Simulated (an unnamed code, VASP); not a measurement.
# SrTiO3 (Tausonite) in two plane-wave programs

Aim: how closely do two programs agree when they are given the same cell, functional and k mesh?

Calculated with the unnamed code; plane waves, with VASP 6.6.1 beside it; band structure at LDA and relaxation of cell and atoms at LDA.

**1. The starting structure**

The structure is cubic, space group Pm-3m (No. 221). The conventional cell has a = 3.905 Å, b = 3.905 Å, c = 3.905 Å, α = 90.00°, β = 90.00°, γ = 90.00°. Sr has 12 O at 2.76 Å nearest. Nearest to Ti lie 6 O at 1.95 Å. Nearest to O lie 2 Ti at 1.95 Å and 4 Sr at 2.76 Å. Nearest to O lie 2 Ti at 1.95 Å and 4 Sr at 2.76 Å. Farther neighbours and most contacts between anions are not listed.

Coordinates:

```
Sr Ti O
1.0
     3.90528    0.00000    0.00000
     0.00000    3.90528    0.00000
     0.00000    0.00000    7.81056
Sr Ti O
2 2 6
Direct
  0.50000 0.50000 0.25000
  0.50000 0.50000 0.75000
  0.00000 0.00000 0.00000
  0.00000 0.00000 0.50000
  0.00000 0.00000 0.25000
  0.00000 0.00000 0.75000
  0.00000 0.50000 0.00000
  0.00000 0.50000 0.50000
  0.50000 0.00000 0.00000
  0.50000 0.00000 0.50000
```

**2. VASP: band structure, LDA**

Levels along a path test the potential and the projectors away from the mesh points.

Lines of VASP's logs that name or quote its potential files are left out.

Contents of INCAR:

```
SYSTEM = SrTiO3
PREC = Accurate
ENCUT = 460
EDIFF = 1E-06
NELM = 100
ISMEAR = 0
SIGMA = 0.03
LREAL = .FALSE.
ALGO = Normal
GGA = CA
NBANDS = 69
ISPIN = 2
MAGMOM = 0 0 1 -1 0 0 0 0 0 0
LMAXMIX = 4
LORBIT = 11
LWAVE = .FALSE.
LCHARG = .FALSE.
KPAR = 8
```

Contents of POSCAR:

```
SrTiO3
1.0
    3.9052800000      0.0000000000      0.0000000000
    0.0000000000      3.9052800000      0.0000000000
    0.0000000000      0.0000000000      7.8105600000
Sr Ti O
2 2 6
Direct
    0.5000000000      0.5000000000      0.2500000000
    0.5000000000      0.5000000000      0.7500000000
    0.0000000000      0.0000000000      0.0000000000
    0.0000000000      0.0000000000      0.5000000000
    0.0000000000      0.0000000000      0.2500000000
    0.0000000000      0.0000000000      0.7500000000
    0.0000000000      0.5000000000      0.0000000000
    0.0000000000      0.5000000000      0.5000000000
    0.5000000000      0.0000000000      0.0000000000
    0.5000000000      0.0000000000      0.5000000000
```

Contents of KPOINTS:

```
Automatic mesh
0
Gamma
6 6 4
0 0 0
```

Contents of KPOINTS_OPT:

```
Line mode
8
Line-mode
Reciprocal
  0.00000000   0.00000000   0.00000000 GAMMA
  0.00000000   0.50000000   0.00000000 X

  0.00000000   0.50000000   0.00000000 X
  0.50000000   0.50000000   0.00000000 M

  0.50000000   0.50000000   0.00000000 M
  0.00000000   0.00000000   0.00000000 GAMMA

  0.00000000   0.00000000   0.00000000 GAMMA
  0.00000000   0.00000000   0.50000000 Z

  0.00000000   0.00000000   0.50000000 Z
  0.00000000   0.50000000   0.50000000 R

  0.00000000   0.50000000   0.50000000 R
  0.50000000   0.50000000   0.50000000 A

  0.50000000   0.50000000   0.50000000 A
  0.00000000   0.00000000   0.50000000 Z

  0.00000000   0.50000000   0.00000000 X
  0.00000000   0.50000000   0.50000000 R

  0.50000000   0.50000000   0.00000000 M
  0.50000000   0.50000000   0.50000000 A
```

The projector-augmented-wave data sets are Sr_sv, Ti_sv and O (LDA family, release 64).

On the command line:

```sh
$ mpirun -np 8 vasp_std
```

Numbers of over 12 decimals in the logs are rounded to 6 here.

Log:

```text
[banner, memory and clock lines left out]
running    8 mpi-ranks, on    1 nodes
 distrk:  each k-point on    1 cores,    8 groups
 distr:  one band on    1 cores,    1 groups

 POSCAR found type information on POSCAR SrTiO
 POSCAR found :  3 types and      10 ions
|                                                                             |
|           W    W    AA    RRRRR   N    N  II  N    N   GGGG   !!!           |
|           W    W   A  A   R    R  NN   N  II  NN   N  G    G  !!!           |
|           W    W  A    A  R    R  N N  N  II  N N  N  G       !!!           |
|           W WW W  AAAAAA  RRRRR   N  N N  II  N  N N  G  GGG   !            |
|           WW  WW  A    A  R   R   N   NN  II  N   NN  G    G                |
|           W    W  A    A  R    R  N    N  II  N    N   GGGG   !!!           |
|                                                                             |
|     For optimal performance we recommend to set                             |
|       NCORE = 2 up to number-of-cores-per-socket                            |
|     NCORE specifies how many cores store one orbital (NPAR=cpu/NCORE).      |
|     This setting can greatly improve the performance of VASP for DFT.       |
|     The default, NCORE=1 might be grossly inefficient on modern             |
|     multi-core architectures or massively parallel machines. Do your        |
|     Unfortunately you need to use the default for GW and RPA                |
|     calculations (for HF NCORE is supported but not extensively tested      |
|     yet).                                                                   |
|                                                                             |

 LDA part: xc-table for (Slater(with rela. corr.)+CA(PZ))
 , standard interpolation
 POSCAR, INCAR and KPOINTS ok, starting setup
 FFT: planning ... GRIDC
 FFT: planning ... GRID_SOFT
 FFT: planning ... GRID
 WAVECAR not read
 entering main loop
       N       E                     dE             d eps       ncg     rms          rms(c)
DAV:   1     0.811412791215E+03    0.81141E+03   -0.34581E+04  8280   0.116E+03
DAV:   2    -0.258616775186E+00   -0.81167E+03   -0.74159E+03  8696   0.358E+02
DAV:   3    -0.101777299456E+03   -0.10152E+03   -0.98828E+02 10257   0.128E+02
DAV:   4    -0.107836132986E+03   -0.60588E+01   -0.60191E+01 12291   0.271E+01
DAV:   5    -0.108030720005E+03   -0.19459E+00   -0.19445E+00 10832   0.420E+00    0.393E+01
DAV:   6    -0.890508984047E+02    0.18980E+02   -0.43427E+01 11300   0.519E+01    0.242E+01
DAV:   7    -0.886157741696E+02    0.43512E+00   -0.87767E+00  9775   0.192E+01    0.158E+01
DAV:   8    -0.886486315622E+02   -0.32857E-01   -0.19131E+00 10549   0.124E+01    0.565E+00
DAV:   9    -0.883022822993E+02    0.34635E+00   -0.61357E-01 10768   0.747E+00    0.107E+00
DAV:  10    -0.883008529027E+02    0.14294E-02   -0.45673E-02 10907   0.132E+00    0.922E-01
DAV:  11    -0.882971849241E+02    0.36680E-02   -0.14679E-02  9939   0.917E-01    0.385E-01
DAV:  12    -0.882963237117E+02    0.86121E-03   -0.19520E-03 12150   0.409E-01    0.894E-02
DAV:  13    -0.882963596638E+02   -0.35952E-04   -0.48185E-04  9866   0.109E-01    0.512E-02
DAV:  14    -0.882963266009E+02    0.33063E-04   -0.98842E-05 12408   0.907E-02    0.247E-02
DAV:  15    -0.882963306777E+02   -0.40768E-05   -0.30037E-05 10598   0.312E-02    0.686E-03
DAV:  16    -0.882963306850E+02   -0.73314E-08   -0.12498E-06  8312   0.605E-03
   1 F= -.88296331E+02 E0= -.88296331E+02  d E =-.849218E-12  mag=    -0.0000
 Start KPOINTS_OPT (optional k-point list driver)
k-point batch [1-30\72]
       N       E                     dE             ncg
DAV:   1    -0.563988695415E+03   -0.40297E+05     8280
DAV:   2    -0.234837473027E+05   -0.22920E+05     8704
DAV:   3    -0.263184277965E+05   -0.28347E+04    10405
DAV:   4    -0.265168834186E+05   -0.19846E+03    12302
DAV:   5    -0.265229820472E+05   -0.60986E+01    10811
DAV:   6    -0.265230935752E+05   -0.11153E+00    11584
DAV:   7    -0.265230955520E+05   -0.19768E-02    10894
DAV:   8    -0.265230956052E+05   -0.53230E-04    10323
DAV:   9    -0.265230956064E+05   -0.12158E-05     6905
DAV:  10    -0.265230956066E+05   -0.13008E-06     6227
[...]
k-point batch [61-72\72]
       N       E                     dE             ncg
DAV:   1     0.355728861347E+05   -0.29600E+05     3312
DAV:   2     0.262745527450E+05   -0.92983E+04     3408
DAV:   3     0.251037189702E+05   -0.11708E+04     4196
DAV:   4     0.250194499048E+05   -0.84269E+02     4969
DAV:   5     0.250172064179E+05   -0.22435E+01     4264
DAV:   6     0.250171760756E+05   -0.30342E-01     4554
DAV:   7     0.250171756257E+05   -0.44993E-03     4360
DAV:   8     0.250171756165E+05   -0.91898E-05     4172
DAV:   9     0.250171756164E+05   -0.10730E-06     2632
```

Hardware: 8 MPI ranks of Intel Xeon Platinum 8488C (Sapphire Rapids), shared host.

From OUTCAR (step 2):

```text
ion  position               nearest neighbor table
   1  0.500  0.500  0.250-   5 2.76   7 2.76   8 2.76   9 2.76  10 2.76   5 2.76   9 2.76  10 2.76
                             5 2.76   7 2.76   8 2.76   5 2.76   3 3.38   4 3.38   4 3.38   4 3.38
   2  0.500  0.500  0.750-   6 2.76   7 2.76   8 2.76   9 2.76  10 2.76   6 2.76   9 2.76  10 2.76
                             6 2.76   7 2.76   8 2.76   6 2.76   3 3.38   4 3.38   4 3.38   4 3.38
   3  0.000  0.000  0.000-   5 1.95   6 1.95   7 1.95   9 1.95   7 1.95   9 1.95   1 3.38   2 3.38
                             1 3.38   1 3.38   2 3.38   2 3.38   1 3.38   2 3.38
   4  0.000  0.000  0.500-   5 1.95   6 1.95   8 1.95  10 1.95   8 1.95  10 1.95   1 3.38   2 3.38
                             1 3.38   1 3.38   2 3.38   2 3.38   1 3.38   2 3.38
   5  0.000  0.000  0.250-   3 1.95   4 1.95   1 2.76   1 2.76   1 2.76   1 2.76
   6  0.000  0.000  0.750-   3 1.95   4 1.95   2 2.76   2 2.76   2 2.76   2 2.76
   7  0.000  0.500  0.000-   3 1.95   3 1.95   1 2.76   2 2.76   1 2.76   2 2.76
   8  0.000  0.500  0.500-   4 1.95   4 1.95   1 2.76   2 2.76   1 2.76   2 2.76
   9  0.500  0.000  0.000-   3 1.95   3 1.95   1 2.76   1 2.76   2 2.76   2 2.76
  10  0.500  0.000  0.500-   4 1.95   4 1.95   1 2.76   1 2.76   2 2.76   2 2.76

  LATTYP: Found a simple tetragonal cell.
 ALAT       =     3.9052800000
 C/A-ratio  =     2.0000000000

 Subroutine GETGRP returns: Found 16 space group operations
 (whereof 16 operations were pure point group operations)

The static configuration has the point symmetry D_4h.

 Found     30 irreducible k-points:

   k-points           NKPTS =     30   k-points in BZ     NKDIM =     30   number of bands    NBANDS=     69

   dimension x,y,z NGX =    28 NGY =   28 NGZ =   56
   dimension x,y,z NGXF=    56 NGYF=   56 NGZF=  112

   ENCUT  =  460.0 eV  33.81 Ry    5.81 a.u.   6.83  6.83 13.66*2*pi/ulx,y,z

   NELECT =      80.0000    total number of electrons

 k-points in reciprocal lattice and weights: Automatic mesh
   0.00000000  0.00000000  0.00000000       0.007
   0.16666667  0.00000000  0.00000000       0.028
   0.33333333  0.00000000  0.00000000       0.028
   0.50000000  0.00000000  0.00000000       0.014
   0.16666667  0.16666667  0.00000000       0.028
   0.33333333  0.16666667  0.00000000       0.056
   0.50000000  0.16666667  0.00000000       0.028
   0.33333333  0.33333333  0.00000000       0.028
   0.50000000  0.33333333  0.00000000       0.028
[...]
0.50000000  0.33333333  0.50000000       0.028
   0.50000000  0.50000000  0.50000000       0.007

 average (electrostatic) potential at core
       1 -34.3919       2 -34.3919       3 -76.5902       4 -76.5902       5 -70.6723
       6 -70.6723       7 -70.6716       8 -70.6716       9 -70.6716      10 -70.6716

 E-fermi :   4.0070

 spin component 1
 k-point     1 :       0.0000    0.0000    0.0000
  band No.  band energies     occupation
    ...
     36       3.1316      1.00000
     37       3.1316      1.00000
     38       3.5139      1.00000
     39       3.5141      1.00000
     40       3.5141      1.00000
     41       5.6240      0.00000
     42       5.6240      0.00000
     43       5.6240      0.00000
     44       5.8022      0.00000
     45       7.6132      0.00000
    ...

 k-point     2 :       0.1667    0.0000    0.0000
  band No.  band energies     occupation
    ...
     36       2.7493      1.00000
     37       2.7504      1.00000
     38       2.7905      1.00000
     39       3.3615      1.00000
     40       3.3616      1.00000
     41       5.6669      0.00000
     42       6.2213      0.00000
     43       6.2213      0.00000
     44       6.3306      0.00000
     45       7.6140      0.00000
    ...

 k-point     3 :       0.3333    0.0000    0.0000
  band No.  band energies     occupation
    ...
     36       2.2989      1.00000
     37       2.3157      1.00000
     38       3.1942      1.00000
     39       3.1943      1.00000
     40       3.5393      1.00000
     41       5.7559      0.00000
     42       7.1801      0.00000
     43       7.1801      0.00000
     44       7.2141      0.00000
     45       7.6181      0.00000
    ...

 k-point     4 :       0.5000    0.0000    0.0000
  band No.  band energies     occupation
    ...
     36       2.2863      1.00000
     37       2.2863      1.00000
     38       3.1313      1.00000
     39       3.1314      1.00000
     40       3.7768      1.00000
     41       5.8022      0.00000
     42       7.6133      0.00000
     43       7.6133      0.00000
     44       7.6206      0.00000
     45       7.6207      0.00000
    ...

 k-point     5 :       0.1667    0.1667    0.0000
  band No.  band energies     occupation
    ...
     36       2.6689      1.00000
     37       2.7672      1.00000
     38       2.8570      1.00000
     39       3.0325      1.00000
     40       3.1246      1.00000
     41       6.1795      0.00000
     42       6.3124      0.00000
     43       6.5119      0.00000
     44       6.6772      0.00000
     45       7.6596      0.00000
    ...

 k-point     6 :       0.3333    0.1667    0.0000
  band No.  band energies     occupation
    ...
     36       2.7410      1.00000
     37       2.7582      1.00000
     38       2.8738      1.00000
     39       2.8833      1.00000
     40       3.5542      1.00000
     41       6.2972      0.00000
     42       7.1904      0.00000
     43       7.2387      0.00000
     44       7.3846      0.00000
     45       7.7262      0.00000
    ...

  Total       -5.3419640     -5.3419640     -5.3414382      0.0000000      0.0000000      0.0000000
  in kB      -71.8497087    -71.8497087    -71.8426372      0.0000000      0.0000000      0.0000000
  external PRESSURE =     -71.8473515 kB  Pullay stress =       0.0000000 kB

  energy-cutoff  :      460.00
  volume of cell :      119.12
      direct lattice vectors                 reciprocal lattice vectors
     3.905280000  0.000000000  0.000000000     0.256063586  0.000000000  0.000000000
     0.000000000  3.905280000  0.000000000     0.000000000  0.256063586  0.000000000
     0.000000000  0.000000000  7.810560000     0.000000000  0.000000000  0.128031793

 POSITION                                       TOTAL-FORCE (eV/Angst)
 -----------------------------------------------------------------------------------
      1.95264      1.95264      1.95264         0.000000      0.000000      0.000000
      1.95264      1.95264      5.85792         0.000000      0.000000      0.000000
      0.00000      0.00000      0.00000         0.000000      0.000000     -0.000000
      0.00000      0.00000      3.90528         0.000000      0.000000     -0.000000
      0.00000      0.00000      1.95264        -0.000000     -0.000000      0.000000
      0.00000      0.00000      5.85792        -0.000000     -0.000000      0.000000
      0.00000      1.95264      0.00000         0.000000      0.000000      0.000000
      0.00000      1.95264      3.90528         0.000000      0.000000      0.000000
      1.95264      0.00000      0.00000         0.000000      0.000000      0.000000
      1.95264      0.00000      3.90528         0.000000      0.000000      0.000000
 -----------------------------------------------------------------------------------
    total drift:                               -0.000000     -0.000000      0.000000

  FREE ENERGIE OF THE ION-ELECTRON SYSTEM (eV)
  ---------------------------------------------------
  free  energy   TOTEN  =       -88.2963306850 eV

  energy  without entropy=      -88.2963306850  energy(sigma->0) =      -88.29633068

 total charge
# of ion       s       p       d       tot
------------------------------------------
    1        1.998   5.780   0.208   7.985
    2        1.998   5.780   0.208   7.985
    3        2.234   6.328   1.786  10.347
    4        2.234   6.328   1.786  10.347
    5        1.560   3.470   0.000   5.030
    6        1.560   3.470   0.000   5.030
    7        1.560   3.470   0.000   5.030
    8        1.560   3.470   0.000   5.030
    9        1.560   3.470   0.000   5.030
   10        1.560   3.470   0.000   5.030
--------------------------------------------------
tot         17.824  45.034   3.988  66.845

 magnetization (x)
# of ion       s       p       d       tot
------------------------------------------
    1        0.000   0.000   0.000   0.000
    2        0.000   0.000   0.000   0.000
    3        0.000  -0.000  -0.000  -0.000
    4       -0.000   0.000   0.000   0.000
    5        0.000   0.000   0.000   0.000
    6        0.000   0.000   0.000   0.000
    7       -0.000   0.000   0.000   0.000
    8        0.000  -0.000   0.000  -0.000
    9       -0.000   0.000   0.000   0.000
   10        0.000  -0.000   0.000  -0.000
--------------------------------------------------
tot          0.000   0.000   0.000   0.000

[... 1 further part left out ...]
```

The moments of the start collapse, so the state is non-magnetic; other starts or orders were not tried.

(Part 1 of 2 ends here.)

[Lines on the potential files, build, host, timing and source positions are cut from VASP's logs without a mark.]

[Logs are printed without paths, hosts, clocks, repeated set-up lines and the standing remarks that a program may print on its own settings, such as how far it seeks lower states.]

[Hosts, paths, dates, database ids (printed as entryN), source tags and the programs' standing remarks are cut or masked in the printed files.]
